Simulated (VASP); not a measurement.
# InP (P1) in VASP: a series of runs

InP is run at these levels: PBEsol; tasks: single point.

Program: VASP 6.6.1. These are calculated values, not measurements. Logs are shortened: lines on timing, memory, paths and dates and some standing lists are left out, and cuts for length are marked.

## Step 1: The cell of the first run

The typed cell holds 16 atoms: a = 8.129 Å, b = 8.129 Å, c = 8.129 Å, α = 60.00°, β = 60.00°, γ = 60.00°.

## Step 2: Single point, PBEsol (dynamics (nve) at 800 K, volume x 1.02, from the last frame before)

INCAR

```
  PREC = Accurate
  ENCUT = 520
  EDIFF = 1E-6
  ISMEAR = -1
  SIGMA = 0.0689
  LREAL = Auto
  LASPH = T
  NELM = 100
  ALGO = Normal
  ISIF = 2
  LWAVE = F
  LCHARG = T
  GGA = PS
  LELF = T
  LVHAR = T
  NBANDS = 86
```

KPOINTS

```
Automatic mesh
0
Gamma
  2 2 2
  0.5 0.5 0.5
```

POSCAR

```
InP
1.0
    0.0000000000      5.7478156716     -5.7478156716
   -5.7478156716      0.0000000000     -5.7478156716
   -5.7478156716      5.7478156716      0.0000000000
In P
8 8
Direct
    0.4877156228      0.5047546174     -0.0038678171
   -0.0099208122      0.4903394891      0.0161122077
    0.4793298285      0.0196642527      0.0047660714
    0.0036206798      0.0028254212     -0.0098637471
    0.5028836457      0.5077842900      0.4950770280
    0.0130120735      0.4971975727      0.5055931098
    0.4853772562      0.0000810743      0.5048970193
    0.0184893716     -0.0201038980      0.5075671641
    0.7756319539      0.7581647967      0.2289879452
    0.2670899847      0.7779372644      0.2355872348
    0.7318017383      0.2618870517      0.2410774073
    0.3016457206      0.2521218638      0.2225871658
    0.7563688101      0.7412929961      0.7427881727
    0.2735224283      0.7312296949      0.7263514939
    0.7571331004      0.2292772725      0.7556927271
    0.2090635067      0.2386627509      0.7717478697
```

Potentials or basis: VASP PAW PBE potentials, release 64 (In_d, P).

Launch:

```console
$ cat potpaw_PBE.64/In_d/POTCAR potpaw_PBE.64/P/POTCAR > POTCAR
$ mpirun -np 1 vasp_std > vasp.out
```

OUTCAR:

```text
PREC = Accurate
   ENCUT = 520
   EDIFF = 1E-6
   ISMEAR = -1
   LREAL = Auto
   LASPH = T
   NELM = 100
   ISIF = 2
   GGA = PS

 ion  position               nearest neighbor table
   1  0.488  0.505  0.996-  12 2.54  14 2.79  11 2.81  13 2.91  10 2.96  15 2.97   3 3.94   4 3.99
                             5 4.00   6 4.01   7 4.01
   2  0.990  0.490  0.016-   9 2.78  11 2.80  16 2.86  13 2.92  12 3.01  14 3.03   3 3.90   5 3.93
                             4 4.02
   3  0.479  0.020  0.005-  10 2.61  12 2.62  15 2.82  16 2.91   9 3.01  13 3.11   2 3.90   8 3.93
                             1 3.94   4 4.00   7 4.01
   4  0.004  0.003  0.990-  16 2.54   9 2.72  15 2.77  11 2.93  10 2.94  14 3.08   7 3.93   8 3.96
                             6 3.98   1 3.99   3 4.00   2 4.02
   5  0.503  0.508  0.495-  14 2.61  10 2.85  11 2.88  15 2.96   9 3.01  16 3.24   8 3.89   2 3.93
                             7 3.97   6 3.98   1 4.00
   6  0.013  0.497  0.506-  16 2.68  13 2.77   9 2.96  15 3.01  12 3.05  10 3.08   7 3.94   8 3.95
                             4 3.98   5 3.98   1 4.01
   7  0.485  0.000  0.505-  12 2.71  14 2.78  16 2.91  11 2.92  13 2.93   9 2.99   8 3.87   4 3.93
                             6 3.94   5 3.97   1 4.01   3 4.01
   8  0.018  0.980  0.508-  14 2.73  10 2.74  15 2.86  13 2.88  11 3.18  12 3.19   7 3.87   5 3.89
                             3 3.93   6 3.95   4 3.96
   9  0.776  0.758  0.229-   4 2.72   2 2.78   6 2.96   7 2.99   3 3.01   5 3.01
  10  0.267  0.778  0.236-   3 2.61   8 2.74   5 2.85   4 2.94   1 2.96   6 3.08
  11  0.732  0.262  0.241-   2 2.80   1 2.81   5 2.88   7 2.92   4 2.93   8 3.18
  12  0.302  0.252  0.223-   1 2.54   3 2.62   7 2.71   2 3.01   6 3.05   8 3.19
  13  0.756  0.741  0.743-   6 2.77   8 2.88   1 2.91   2 2.92   7 2.93   3 3.11
  14  0.274  0.731  0.726-   5 2.61   8 2.73   7 2.78   1 2.79   2 3.03   4 3.08
  15  0.757  0.229  0.756-   4 2.77   3 2.82   8 2.86   5 2.96   1 2.97   6 3.01
  16  0.209  0.239  0.772-   4 2.54   6 2.68   2 2.86   3 2.91   7 2.91   5 3.24

  LATTYP: Found a face centered cubic cell.
 ALAT       =    11.4956313432

  Lattice vectors:

 A1 = (   0.0000000000,   5.7478156716,  -5.7478156716)
 A2 = (  -5.7478156716,   0.0000000000,  -5.7478156716)
 A3 = (  -5.7478156716,   5.7478156716,   0.0000000000)

Analysis of symmetry for initial positions (statically):
=====================================================================
 Subroutine PRICEL returns:
 Original cell was already a primitive cell.

 Routine SETGRP: Setting up the symmetry group for a
 face centered cubic supercell.

 Subroutine GETGRP returns: Found  1 space group operations
 (whereof  1 operations were pure point group operations)
 out of a pool of 48 trial point group operations.

The static configuration has the point symmetry C_1 .

Analysis of symmetry for dynamics (positions and initial velocities):
=====================================================================
 Subroutine PRICEL returns:
 Original cell was already a primitive cell.

 Routine SETGRP: Setting up the symmetry group for a
 face centered cubic supercell.

 Subroutine GETGRP returns: Found  1 space group operations
 (whereof  1 operations were pure point group operations)
 out of a pool of 48 trial point group operations.

The dynamic configuration has the point symmetry C_1 .

 Subroutine INISYM returns: Found  1 space group operations
 (whereof  1 operations are pure point group operations),
 and found     1 'primitive' translations

----------------------------------------------------------------------------------------

                                     Primitive cell

  volume of cell :     379.7856

  direct lattice vectors                    reciprocal lattice vectors
     0.000000000  5.747815672 -5.747815672     0.086989568  0.086989568 -0.086989568
    -5.747815672  0.000000000 -5.747815672    -0.086989568 -0.086989568 -0.086989568
    -5.747815672  5.747815672  0.000000000    -0.086989568  0.086989568  0.086989568

  length of vectors
     8.128638877  8.128638877  8.128638877     0.150670351  0.150670351  0.150670351

  position of ions in fractional coordinates (direct lattice)
     0.487715623  0.504754617  0.996132183
     0.990079188  0.490339489  0.016112208
     0.479329828  0.019664253  0.004766071
     0.003620680  0.002825421  0.990136253
     0.502883646  0.507784290  0.495077028
     0.013012074  0.497197573  0.505593110
[... 8 lines left out ...]
     0.757133100  0.229277272  0.755692727
     0.209063507  0.238662751  0.771747870

  ion indices of the primitive-cell ions
   primitive index   ion index
                 1           1
                 2           2
                 3           3
                 4           4
                 5           5
                 6           6
[... 8 lines left out ...]
                15          15
                16          16

----------------------------------------------------------------------------------------

 KPOINTS: Automatic mesh

Automatic generation of k-mesh.
 Grid dimensions read from file:
 generate k-points for:    2    2    2

 Generating k-lattice:

  Cartesian coordinates                     Fractional coordinates (reciprocal lattice)
     0.043494784  0.043494784 -0.043494784     0.500000000  0.000000000  0.000000000
    -0.043494784 -0.043494784 -0.043494784     0.000000000  0.500000000  0.000000000
    -0.043494784  0.043494784  0.043494784     0.000000000  0.000000000  0.500000000

  Length of vectors
     0.075335175  0.075335175  0.075335175

  Shift w.r.t. Gamma in fractional coordinates (k-lattice)
     0.500000000  0.500000000  0.500000000

 Subroutine IBZKPT returns following result:
 ===========================================

 Found     16 irreducible k-points:

 Following reciprocal coordinates:
            Coordinates               Weight
  0.250000  0.250000  0.250000      2.000000
  0.250000  0.000000  0.000000      2.000000
  0.000000  0.000000 -0.250000      2.000000
  0.000000  0.250000  0.000000      2.000000
 -0.250000  0.250000  0.250000      2.000000
  0.250000 -0.250000  0.250000      2.000000
[... 8 lines left out ...]
  0.000000  0.250000  0.500000      2.000000
  0.500000  0.250000  0.000000      2.000000
   k-points           NKPTS =     16   k-points in BZ     NKDIM =     16   number of bands    NBANDS=     86
   number of dos      NEDOS =    301   number of ions     NIONS =     16
   total plane-waves  NPLWV = 216000
   dimension x,y,z NGX =    60 NGY =   60 NGZ =   60
   dimension x,y,z NGXF=   120 NGYF=  120 NGZF=  120
   ions per type =               8   8
   NGX,Y,Z   is equivalent  to a cutoff of  12.27, 12.27, 12.27 a.u.
   NGXF,Y,Z  is equivalent  to a cutoff of  24.54, 24.54, 24.54 a.u.
 SYSTEM =  unknown system
   PREC   = accura    normal or accurate (medium, high low for compatibility)
   ISTART =      0    job   : 0-new  1-cont  2-samecut
   ICHARG =      2    charge: 1-file 2-atom 10-const
   ISPIN  =      1    spin polarized calculation?
   LNONCOLLINEAR =      F non collinear calculations
   LSORBIT =      F    spin-orbit coupling
   LASPH  =      T    aspherical Exc in radial PAW
   ENCUT  =  520.0 eV  38.22 Ry    6.18 a.u.  15.11 15.11 15.11*2*pi/ulx,y,z
   NELM   =    100;   NELMIN=  2; NELMDL= -5     # of ELM steps
   EDIFF  = 0.1E-05   stopping-criterion for ELM
   LREAL  =      T    real-space projection
   EDIFFG = 0.1E-04   stopping-criterion for IOM
   NSW    =      0    number of steps for IOM
   IBRION =     -1    ionic relax: 0-MD 1-quasi-New 2-CG
   NFREE  =      0    steps in history (QN), initial steepest desc. (CG)
   ISIF   =      2    stress and relaxation
   ISYM   =      2    0-nonsym 1-usesym 2-fastsym
   POTIM  = 0.5000    time-step for ionic-motion
   TEBEG  =    0.0;   TEEND  =   0.0 temperature during run
   PSTRESS=    0.0 pullay stress
   NELECT =     144.0000    total number of electrons
   NUPDOWN=      -1.0000    fix difference up-down
   EMIN   =  10.00;   EMAX   =-10.00  energy-range for DOS
   EFERMI =   0.00;   METHOD = LEGACY
   ISMEAR =    -1;   SIGMA  =   0.07  broadening in eV -4-tet -1-fermi 0-gaus
   EFERMI_NEDOS =   21; number of points for ismear=-14 and -15
   IALGO  =     38    algorithm
   IMIX   =      4    mixing-type and parameters
     AMIX     =   0.40;   BMIX     =  1.00
     AMIX_MAG =   1.60;   BMIX_MAG =  1.00
  volume/ion in A,a.u.               =      23.74       160.18
  Fermi-wavevector in a.u.,A,eV,Ry     =   1.184903  2.239142 19.102516  1.403995
  Thomas-Fermi vector in A             =   2.321108
   LORBIT       =      0    0 simple, 1 ext, 2 COOP (PROOUT), +10 PAW based schemes
   GGA     = PS    functional components
   LHFCALC =     F    Hartree Fock is set to
   AEXX    =    0.0000 exact exchange contribution
   IVDW    =     0    specifies the selected vdW correction
   LEPSILON=     F    determine dielectric tensor
   LRPA    =     F    only Hartree local field effects (RPA)
 non-spin polarized calculation
  energy-cutoff  :      520.00
  volume of cell :      379.79
 maximum number of plane-waves:     10240
   NGX = 31   NGY = 31   NGZ = 31

 number of electron     143.9999998 magnetization

 Free energy of the ion-electron system (eV)
  ---------------------------------------------------
  ext. energy  EPLUGINS =         0.00000000
  ---------------------------------------------------
  free energy    TOTEN  =       -68.36173441 eV

  energy without entropy =      -68.23985530  energy(sigma->0) =      -68.30079485

 E-fermi :   5.7371     XC(G=0): -10.0314

 val. band max:        5.6934998708   @ k =   0.0000   0.2500   0.5000
 cond. band min:       5.7652819188   @ k =   0.2500   0.2500   0.2500
 fundamental gap:      0.0717820480
 Fermi energy:         5.7371019766

 k-point     1 :       0.2500    0.2500    0.2500
  band No.  band energies     occupation
      1      -8.6493      2.00000
      2      -8.6159      2.00000
      3      -8.6104      2.00000
      4      -8.5271      2.00000
      5      -8.4902      2.00000
      6      -8.4748      2.00000
[... 1381 lines left out ...]
     83       9.3853      0.00000
     84       9.5262      0.00000
 [bands above 84 left out]

------------------------ aborting loop because EDIFF is reached ----------------------------------------

  FORCE on cell =-STRESS in cart. coord.  units (eV):
  Direction    XX          YY          ZZ          XY          YZ          ZX
  --------------------------------------------------------------------------------------
  -------------------------------------------------------------------------------------
  Total      -18.1387951    -18.8619611    -15.5041188      0.2525614     -0.3669152      0.0919126
  in kB      -76.5209805    -79.5717548    -65.4062393      1.0654645     -1.5478818      0.3877457
  external PRESSURE =     -73.8329915 kB  Pullay stress =       0.0000000 kB

 VOLUME and BASIS-vectors are now :
 -----------------------------------------------------------------------------
  energy-cutoff  :      520.00
  volume of cell :      379.79
      direct lattice vectors                 reciprocal lattice vectors
     0.000000000  5.747815672 -5.747815672     0.086989568  0.086989568 -0.086989568
    -5.747815672  0.000000000 -5.747815672    -0.086989568 -0.086989568 -0.086989568
    -5.747815672  5.747815672  0.000000000    -0.086989568  0.086989568  0.086989568

 POSITION                                       TOTAL-FORCE (eV/Angst)
 -----------------------------------------------------------------------------------
     -8.62682      8.52888     -5.70454         0.008110      0.221961     -0.982454
     -2.91099      5.78340     -8.50917        -0.127045     -0.148568      0.051448
     -0.14042      2.78249     -2.86813         0.653258      0.161990     -0.505785
     -5.70736      5.71193     -0.03705        -0.201295      0.059801      0.798830
     -5.76426      5.73609     -5.80913         0.674229      0.110343     -0.148876
     -5.76386      2.98085     -2.93259        -0.115613     -0.585203      0.156176
[... 8 lines left out ...]
     -5.66143      8.69544     -5.66970         0.439847     -0.446364      0.048583
     -5.80765      5.63752     -2.57345         0.245642      0.327867     -0.757235
 -----------------------------------------------------------------------------------
    total drift:                               -0.002881      0.024187     -0.025797

  FREE ENERGIE OF THE ION-ELECTRON SYSTEM (eV)
  ---------------------------------------------------
  free  energy   TOTEN  =       -68.3617344071 eV

  energy  without entropy=      -68.2398553005  energy(sigma->0) =      -68.30079485
```

Run time: 17 min. Hardware: 1 thread of Intel Xeon 6975P-C (Granite Rapids), shared host; peak memory 0.66 GiB.

What came out:

```yaml
Free_energy: -68.3617 eV
Pressure: -7.4 GPa
Largest_force: 1.279 eV/Å
Band_gap_on_the_k_mesh: zero (band 72 reaches 5.87 eV, above the bottom of band 73 at 5.59 eV)
```

Forces on the atoms (eV/Å):
```
In   0.008  0.222 -0.982
In  -0.127 -0.149  0.051
In   0.653  0.162 -0.506
In  -0.201  0.060  0.799
In   0.674  0.110 -0.149
In  -0.116 -0.585  0.156
In   0.074  0.449 -0.250
In  -0.315 -0.405  0.288
P    0.205  0.418 -0.070
P    0.202 -0.074  0.480
P   -0.485  0.320 -0.119
P   -0.750 -0.417  0.948
P   -0.142 -0.238  0.047
P   -0.366  0.244  0.015
P    0.440 -0.446  0.049
P    0.246  0.328 -0.757
```

Caveat: the k points lie up to 0.47 Å⁻¹ apart; the PAW data sets were made with another functional, which shifts forces and pressure a little; spin-orbit coupling is left out, which moves the levels of the heavy elements.

(Part 1 of 2 ends here.)
